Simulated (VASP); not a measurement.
## Results of a VASP single-point calculation on CaC₂ (strained database structure)

POSCAR

```
Ca C
 1.0000000000000000
    -1.8344651022000000    1.8344651022000000    3.1964262264999999
     1.8344651022000000   -1.8344651022000000    3.1964262264999999
     1.8344651022000000    1.8344651022000000   -3.1964262264999999
 Ca  C
   1   2
Cartesian
  0.0000000000000000 -0.0000000000000000  0.0000000000000000
 -0.0000000000000001  0.0000000000000001  3.8210346501062977
  0.0000000000000000 -0.0000000000000000  2.5718178028937024
```

```yaml
gap_between_bands_v_and_c: 1.10 eV
least_direct_gap: 2.34 eV
largest_force: 0.17 eV/Å
```

Band v is the last that the valence electrons fill when counted band by band, and c is the next. Levels in eV from the top of v:

| point | v−1 | v | c | c+1 |
| --- | --- | --- | --- | --- |
| Γ | -1.09 | -1.09 | 3.44 | 3.44 |
| X | -1.83 | -1.24 | 1.10 | 5.81 |
| P | -2.59 | -0.61 | 3.23 | 3.23 |
| N | -2.17 | -1.12 | 5.12 | 6.36 |
| M | -1.74 | 0.00 | 3.54 | 7.05 |
| S | -2.10 | -0.52 | 5.65 | 5.99 |
| S_0 | -2.10 | -0.52 | 5.65 | 5.99 |
| R | -2.52 | -0.77 | 3.06 | 6.14 |

Which of these levels of theory gave these results?
A. r²SCAN
B. LDA
C. PBEsol
D. HSE06
E. PBE0
F. PBE
G. PBE with spin–orbit coupling

A.

The INCAR was:

```
LASPH = .TRUE.
PREC = Accurate
IBRION = -1
NBANDS = 16
NSW = 0
METAGGA = R2SCAN
ISIF = 2
LWAVE = .FALSE.
LCHARG = .FALSE.
NELM = 120
ISMEAR = 0
ALGO = Normal
ENCUT = 520
SIGMA = 0.01
LREAL = .FALSE.
EDIFF = 1E-7
```

Time and hardware: the r2SCAN single point behind this (3 atoms in its input) took 3.3 min of wall time on one MPI rank of Intel Xeon Platinum 8488C. The command was `mpirun -np 1 vasp_std`. The host was shared with other jobs.
